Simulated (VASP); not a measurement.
# YZn (Pm-3m) in VASP: notebook, part 2 of 2

VASP 6.6.1. Earlier steps stand in the parts before.

## 3. Single point, PBEsol

This run uses another cell than the first one, of 21.22 Å³/atom.

INCAR

```
SYSTEM = YZn
PREC = Accurate
ENCUT = 520
EDIFF = 1E-6
ISMEAR = -1
SIGMA = 0.05
LREAL = .False.
LASPH = .True.
NELM = 60
ALGO = Normal
ISIF = 2
LWAVE = .False.
LCHARG = .True.
GGA = PS
LELF = .True.
LVHAR = .True.
NBANDS = 18
```

KPOINTS

```
regular mesh
0
Gamma
  14 14 14
  0 0 0
```

POSCAR

```
YZn
1.0
    3.4880494546      0.0000000000      0.0000000000
    0.0000000000      3.4880494546      0.0000000000
    0.0000000000      0.0000000000      3.4880494546
Y Zn
1 1
Direct
    0.0000000000      0.0000000000      0.0000000000
    0.5000000000      0.5000000000      0.5000000000
```

Potentials or basis: VASP PAW PBE potentials, release 64 (Y_sv, Zn).

Run with:

```sh
> cat potpaw_PBE.64/Y_sv/POTCAR potpaw_PBE.64/Zn/POTCAR > POTCAR
> mpirun -np 1 vasp_std > vasp.out
```

It took 46 s on 1 thread of Intel Xeon 6975P-C (Granite Rapids), shared host; peak memory 0.25 GiB.

Results (log left out):

```yaml
Free_energy: -9.1289 eV
Pressure: 2.0 GPa
Band_gap_on_the_k_mesh: zero (an odd number of electrons rules out a gap without spin polarisation)
```

Levels at points of the mesh, in eV from the Fermi level:
```tsv
k point	band 8	band 9	band 10	band 11	band 12	band 13	band 14	band 15	band 16	band 17
(0.00, 0.00, 0.00)	-6.96	-6.96	-6.96	-0.08	-0.08	4.59	4.59	4.59	4.98	4.98
(0.50, 0.00, 0.00)	-6.98	-6.93	-4.08	-3.52	0.37	1.47	1.47	4.72	6.07	7.99
(0.50, 0.50, 0.00)	-7.06	-6.80	-4.10	-0.09	-0.09	0.22	2.98	2.98	6.04	6.91
(0.50, 0.50, 0.50)	-6.79	-6.79	-2.07	-2.07	-2.07	-0.33	5.65	5.65	5.65	6.19
```

Caveat: the PAW data sets were made with another functional, which shifts forces and pressure a little.

## 4. Single point, PBEsol

This run uses another cell than the first one, of 21.52 Å³/atom.

INCAR

```
SYSTEM = YZn
  PREC = Accurate
  ENCUT = 520
  EDIFF = 1E-7
  ISMEAR = -1
  SIGMA = 0.05
  LREAL = .FALSE.
  LASPH = .TRUE.
  NELM = 60
  ALGO = Normal
  ISIF = 2
  LWAVE = .FALSE.
  LCHARG = .FALSE.
  GGA = PS
  NBANDS = 18
```

KPOINTS

```
Automatic mesh
0
G
  14 14 14
  0 0 0
```

POSCAR

```
YZn
1.0
    3.5043840989      0.0000000000      0.0000000000
    0.0000000000      3.5043840989      0.0000000000
    0.0000000000      0.0000000000      3.5043840989
Y Zn
1 1
Direct
    0.0000000000      0.0000000000      0.0000000000
    0.5000000000      0.5000000000      0.5000000000
```

Run with:

```sh
> cat potpaw_PBE.64/Y_sv/POTCAR potpaw_PBE.64/Zn/POTCAR > POTCAR
> mpirun -np 1 vasp_std > vasp.out
```

Run time: 53 s. Hardware: 1 thread of Intel Xeon 6975P-C (Granite Rapids), shared host; peak memory 0.25 GiB.

It converged, with:

- Free energy: -9.1344 eV
- Pressure: 1.0 GPa
- Band gap on the k mesh: zero (an odd number of electrons rules out a gap without spin polarisation)

Levels at points of the mesh, in eV from the Fermi level:
```tsv
k point	band 10	band 11	band 12	band 13	band 14	band 15
(0.00, 0.00, 0.00)	-6.93	-0.07	-0.07	4.52	4.52	4.52
(0.50, 0.00, 0.00)	-4.08	-3.49	0.38	1.46	1.46	4.65
(0.50, 0.50, 0.00)	-4.06	-0.11	-0.11	0.21	2.94	2.94
(0.50, 0.50, 0.50)	-2.02	-2.02	-2.02	-0.36	5.55	5.55
```

Caveat: the PAW data sets were made with another functional, which shifts forces and pressure a little.

## 5. Single point, PBEsol

This run uses another cell than the first one, of 21.85 Å³/atom.

INCAR

```
SYSTEM = YZn
PREC     = Accurate       ! precision mode
ENCUT    = 520            ! plane-wave cutoff, eV
EDIFF    = 1E-6           ! SCF threshold, eV
ISMEAR   = -1             ! smearing method
SIGMA    = 0.05           ! smearing width, eV
LREAL    = .FALSE.        ! projectors in reciprocal space
LASPH    = .TRUE.         ! aspherical terms in the spheres
NELM     = 80             ! most SCF steps
ALGO     = Normal         ! electronic algorithm
ISIF     = 2              ! what is computed and relaxed
LWAVE    = .FALSE.        ! write WAVECAR
LCHARG   = .FALSE.        ! write CHGCAR
GGA      = PS             ! functional
NBANDS   = 18             ! bands
```

KPOINTS is that of step 4.

POSCAR

```
YZn
1.0
    3.5220722616      0.0000000000      0.0000000000
    0.0000000000      3.5220722616      0.0000000000
    0.0000000000      0.0000000000      3.5220722616
Y Zn
1 1
Direct
    0.0000000000      0.0000000000      0.0000000000
    0.5000000000      0.5000000000      0.5000000000
```

Potentials or basis: VASP PAW PBE potentials, release 64 (Y_sv, Zn).

Run with:

```sh
> cat potpaw_PBE.64/Y_sv/POTCAR potpaw_PBE.64/Zn/POTCAR > POTCAR
> mpirun -np 1 vasp_std > vasp.out
```

OUTCAR:

```text
SYSTEM = YZn
   PREC = Accurate
   ENCUT = 520
   EDIFF = 1E-6
   ISMEAR = -1
   LREAL = .FALSE.
   LASPH = .TRUE.
   NELM = 80
   ISIF = 2
   GGA = PS

 ion  position               nearest neighbor table
   1  0.000  0.000  0.000-   2 3.05   2 3.05   2 3.05   2 3.05   2 3.05   2 3.05   2 3.05   2 3.05

   2  0.500  0.500  0.500-   1 3.05   1 3.05   1 3.05   1 3.05   1 3.05   1 3.05   1 3.05   1 3.05

  LATTYP: Found a simple cubic cell.
 ALAT       =     3.5220722616

[... 692 lines left out ...]

------------------------ aborting loop because EDIFF is reached ----------------------------------------

  FORCE on cell =-STRESS in cart. coord.  units (eV):
  Direction    XX          YY          ZZ          XY          YZ          ZX
  --------------------------------------------------------------------------------------
  -------------------------------------------------------------------------------------
  Total       -0.0139736     -0.0139736     -0.0139736      0.0000000      0.0000000     -0.0000000
  in kB       -0.5124183     -0.5124183     -0.5124183      0.0000000      0.0000000     -0.0000000
  external PRESSURE =      -0.5124183 kB  Pullay stress =       0.0000000 kB

 VOLUME and BASIS-vectors are now :
 -----------------------------------------------------------------------------
  energy-cutoff  :      520.00
  volume of cell :       43.69
      direct lattice vectors                 reciprocal lattice vectors
     3.522072262  0.000000000  0.000000000     0.283923760  0.000000000  0.000000000
     0.000000000  3.522072262  0.000000000     0.000000000  0.283923760  0.000000000
     0.000000000  0.000000000  3.522072262     0.000000000  0.000000000  0.283923760

 POSITION                                       TOTAL-FORCE (eV/Angst)
 -----------------------------------------------------------------------------------
      0.00000      0.00000      0.00000         0.000000      0.000000      0.000000
      1.76104      1.76104      1.76104         0.000000      0.000000      0.000000
 -----------------------------------------------------------------------------------
    total drift:                                0.000000      0.000000      0.000000

  FREE ENERGIE OF THE ION-ELECTRON SYSTEM (eV)
  ---------------------------------------------------
  free  energy   TOTEN  =        -9.1363330333 eV

  energy  without entropy=       -9.1164244887  energy(sigma->0) =       -9.12637876
```

Run time: 48 s. Hardware: 1 thread of Intel Xeon 6975P-C (Granite Rapids), shared host; peak memory 0.25 GiB.

What came out:

- Free energy: -9.1363 eV
- Pressure: -0.1 GPa
- Band gap on the k mesh: zero (an odd number of electrons rules out a gap without spin polarisation)

Caveat: the PAW data sets were made with another functional, which shifts forces and pressure a little.

## 6. Relaxation of cell and atoms, PBEsol, target pressure 1 GPa, at which the enthalpy is minimised

This run uses another cell than the first one, of 21.85 Å³/atom.

INCAR

```
SYSTEM = YZn
PREC     = Accurate       ! precision mode
ENCUT    = 600            ! plane-wave cutoff, eV
EDIFF    = 1E-6           ! SCF threshold, eV
ISMEAR   = -1             ! smearing method
SIGMA    = 0.05           ! smearing width, eV
LREAL    = .FALSE.        ! projectors in reciprocal space
LASPH    = .TRUE.         ! aspherical terms in the spheres
NELM     = 80             ! most SCF steps
ALGO     = Normal         ! electronic algorithm
ISIF     = 3              ! what is computed and relaxed
LWAVE    = .FALSE.        ! write WAVECAR
LCHARG   = .FALSE.        ! write CHGCAR
GGA      = PS             ! functional
IBRION   = 2              ! ionic algorithm
NSW      = 100            ! ionic steps
EDIFFG   = -0.002         ! ionic threshold
PSTRESS  = 10.0
```

KPOINTS is that of step 5.

POSCAR is that of step 5.

Potentials or basis: VASP PAW PBE potentials, release 64 (Y_sv, Zn).

Run with:

```sh
> cat potpaw_PBE.64/Y_sv/POTCAR potpaw_PBE.64/Zn/POTCAR > POTCAR
> mpirun -np 1 vasp_std > vasp.out
```

It took 1.9 min on 1 thread of Intel Xeon 6975P-C (Granite Rapids), shared host; peak memory 0.26 GiB.

The run converged. Its results:

```yaml
Free_energy: -9.1343 eV
Relaxed_volume: 21.50 Å³/atom
Relaxed_cell: a = 3.503 Å, b = 3.503 Å, c = 3.503 Å, α = 90.00°, β = 90.00°, γ = 90.00°
Space_group_after_relaxing_to_0.1_Å: Pm-3m (No. 221)
Energy_change_on_relaxing_the_run_minimises_the_enthalpy: +1.0 meV/atom
Ionic_steps: 3
Pressure_after_relaxing: 1.0 GPa
Band_gap_on_the_k_mesh: zero (an odd number of electrons rules out a gap without spin polarisation)
```

The path:
| step | energy change (eV) | largest force (eV/Å) | pressure (GPa) | volume (Å³) |
| --- | --- | --- | --- | --- |
| 1 | 0.0000 | 0.0000 | -0.08 | 43.69 |
| 2 | 0.0037 | 0.0000 | 1.38 | 42.77 |
| 3 | 0.0020 | 0.0000 | 0.99 | 43.00 |

Final structure:
```yaml
crystal:
  lattice:
    - [3.50349, 0.00000, 0.00000]
    - [0.00000, 3.50349, 0.00000]
    - [0.00000, 0.00000, 3.50349]
  atoms:
    - { symbol: Y, position: [0.00000, 0.00000, 0.00000] }
    - { symbol: Zn, position: [0.50000, 0.50000, 0.50000] }
```

Levels at points of the mesh, in eV from the Fermi level:
| k point | band 8 | band 9 | band 10 | band 11 | band 12 | band 13 | band 14 | band 15 |
| --- | --- | --- | --- | --- | --- | --- | --- | --- |
| (0.00, 0.00, 0.00) | -6.93 | -6.93 | -6.93 | -0.08 | -0.08 | 4.53 | 4.53 | 4.53 |
| (0.50, 0.00, 0.00) | -6.96 | -6.91 | -4.08 | -3.49 | 0.38 | 1.46 | 1.46 | 4.66 |
| (0.50, 0.50, 0.00) | -7.03 | -6.78 | -4.07 | -0.11 | -0.11 | 0.21 | 2.95 | 2.95 |
| (0.50, 0.50, 0.50) | -6.78 | -6.78 | -2.03 | -2.03 | -2.03 | -0.35 | 5.55 | 5.55 |

Caveat: the cell is relaxed towards a set pressure, so the run minimises the enthalpy, not the energy; the PAW data sets were made with another functional, which shifts forces and pressure a little.

## 7. Overview

| task | cell | cutoff (eV) | gap on the mesh (eV) | pressure (GPa) |
| --- | --- | --- | --- | --- |
| single point | a = 3.458 Å, 2 atoms | 520 | none | 4.0 |
| single point | a = 3.488 Å, 2 atoms | 520 | none | 2.0 |
| single point | a = 3.504 Å, 2 atoms | 520 | none | 1.0 |
| single point | a = 3.522 Å, 2 atoms | 520 | none | -0.1 |
| relaxation of cell and atoms | relaxed to 1 GPa from a = 3.522 Å, 2 atoms | 600 | none | 1.0 |

Alike in all rows: level PBEsol; potentials or basis VASP PAW PBE potentials, release 64 (Y_sv, Zn); no spin polarisation; k mesh 14 × 14 × 14; smearing fermi-dirac 0.05 eV.

Caveats: the PAW data sets were made with another functional, which shifts forces and pressure a little; the cell stands under pressure (at least some runs); the cell is relaxed towards a set pressure, so the run minimises the enthalpy, not the energy (at least some runs).

Absolute energies hang on the potentials; compare differences alone.
